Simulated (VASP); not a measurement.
Consider the following.

```xyz
2
Lattice="0.0000 3.2947 3.2947 3.2947 0.0000 3.2947 3.2947 3.2947 0.0000" Properties=species:S:1:pos:R:3 pbc="T T T"
Mg     0.0000     0.0000     0.0000
Te     1.6474     1.6474     1.6474
```

Computed with vdW-DF2, VASP's PBE PAW potentials (set 64) (plane waves; VASP). Numerical set-up: 520 eV cut-off, Gaussian smearing of 0.050 eV, potentials Mg Te.

Unless said otherwise, spin-orbit coupling is left out, though it shifts the bands of the heavy elements here.

Question: Give the energies of bands 2 to 7 at the high-symmetry points, in eV from the valence-band maximum.

Answer: 
```tsv
band	Γ	X	U	L	W
2	0.00	-2.87	-2.65	-3.00	-2.56
3	0.00	-1.07	-1.75	-0.38	-1.69
4	0.00	-1.07	-0.86	-0.38	-1.30
5	2.09	2.97	3.48	3.01	4.60
6	5.42	3.45	5.05	5.53	5.26
7	5.42	9.29	7.59	5.53	6.07
```

The gap is direct, 2.09 eV, from the valence maximum at Γ to the conduction minimum at Γ.

Measured: gap 3.67 eV at 2 K (computed value off by -1.58 eV), as given by arXiv:1206.3780.

The compound is MgTe in the zinc blende structure, whereas wurtzite is the usual form. It was relaxed first, which changed the volume by +8 %.
